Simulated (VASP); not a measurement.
```
NbN
1.0
    0.00000     2.20923     2.20923
    2.20923     0.00000     2.20923
    2.20923     2.20923     0.00000
Nb N
1 1
Direct
  0.00000   0.00000   0.00000
  0.50000   0.50000   0.50000
```

The numbers are results of PBE GGA, VASP's PBE PAW potentials (set 64) (plane waves; VASP), not measurements. Settings: 650 eV cut-off, 13×13×13 Γ-centred mesh, first-order Methfessel-Paxton smearing of 0.10 eV, potentials Nb_sv N.

Finite-difference elastic constants of metals are sensitive to mesh and smearing; shear constants can be off by tens of GPa.

Give the elastic stiffness tensor with the ions relaxed (GPa, in the frame of the cell).

```tsv
	xx	yy	zz	yz	xz	xy
xx	731	97.7	97.7	0.0	0.0	0.0
yy	97.7	731	97.7	0.0	0.0	0.0
zz	97.7	97.7	731	0.0	0.0	0.0
yz	0.0	0.0	0.0	91.1	0.0	0.0
xz	0.0	0.0	0.0	0.0	91.1	0.0
xy	0.0	0.0	0.0	0.0	0.0	91.1
```

What does the run give for the Hill bulk modulus, Hill shear modulus, Young's modulus, Poisson's ratio?

```yaml
hill_bulk_modulus: 309 GPa
hill_shear_modulus: 154 GPa
Young's modulus: 397 GPa
Poisson's ratio: 0.286
```

Measured: C11 608 GPa (computed value off by +20.3 %), C12 134 GPa (computed value off by -27.1 %), C44 117 GPa (computed value off by -22.1 %), as given by Zhigang Wu et al., Physical Review B (2005), arXiv:cond-mat/0412374. The calculation is for a static lattice, while the measured C11, C12, C44 hold thermal and zero-point effects, which are part of the difference.

The compound is NbN in the rock salt structure, the cubic δ form, which competes with hexagonal ones. It was relaxed first. VASP warned that the highest band is occupied, so more bands are needed.
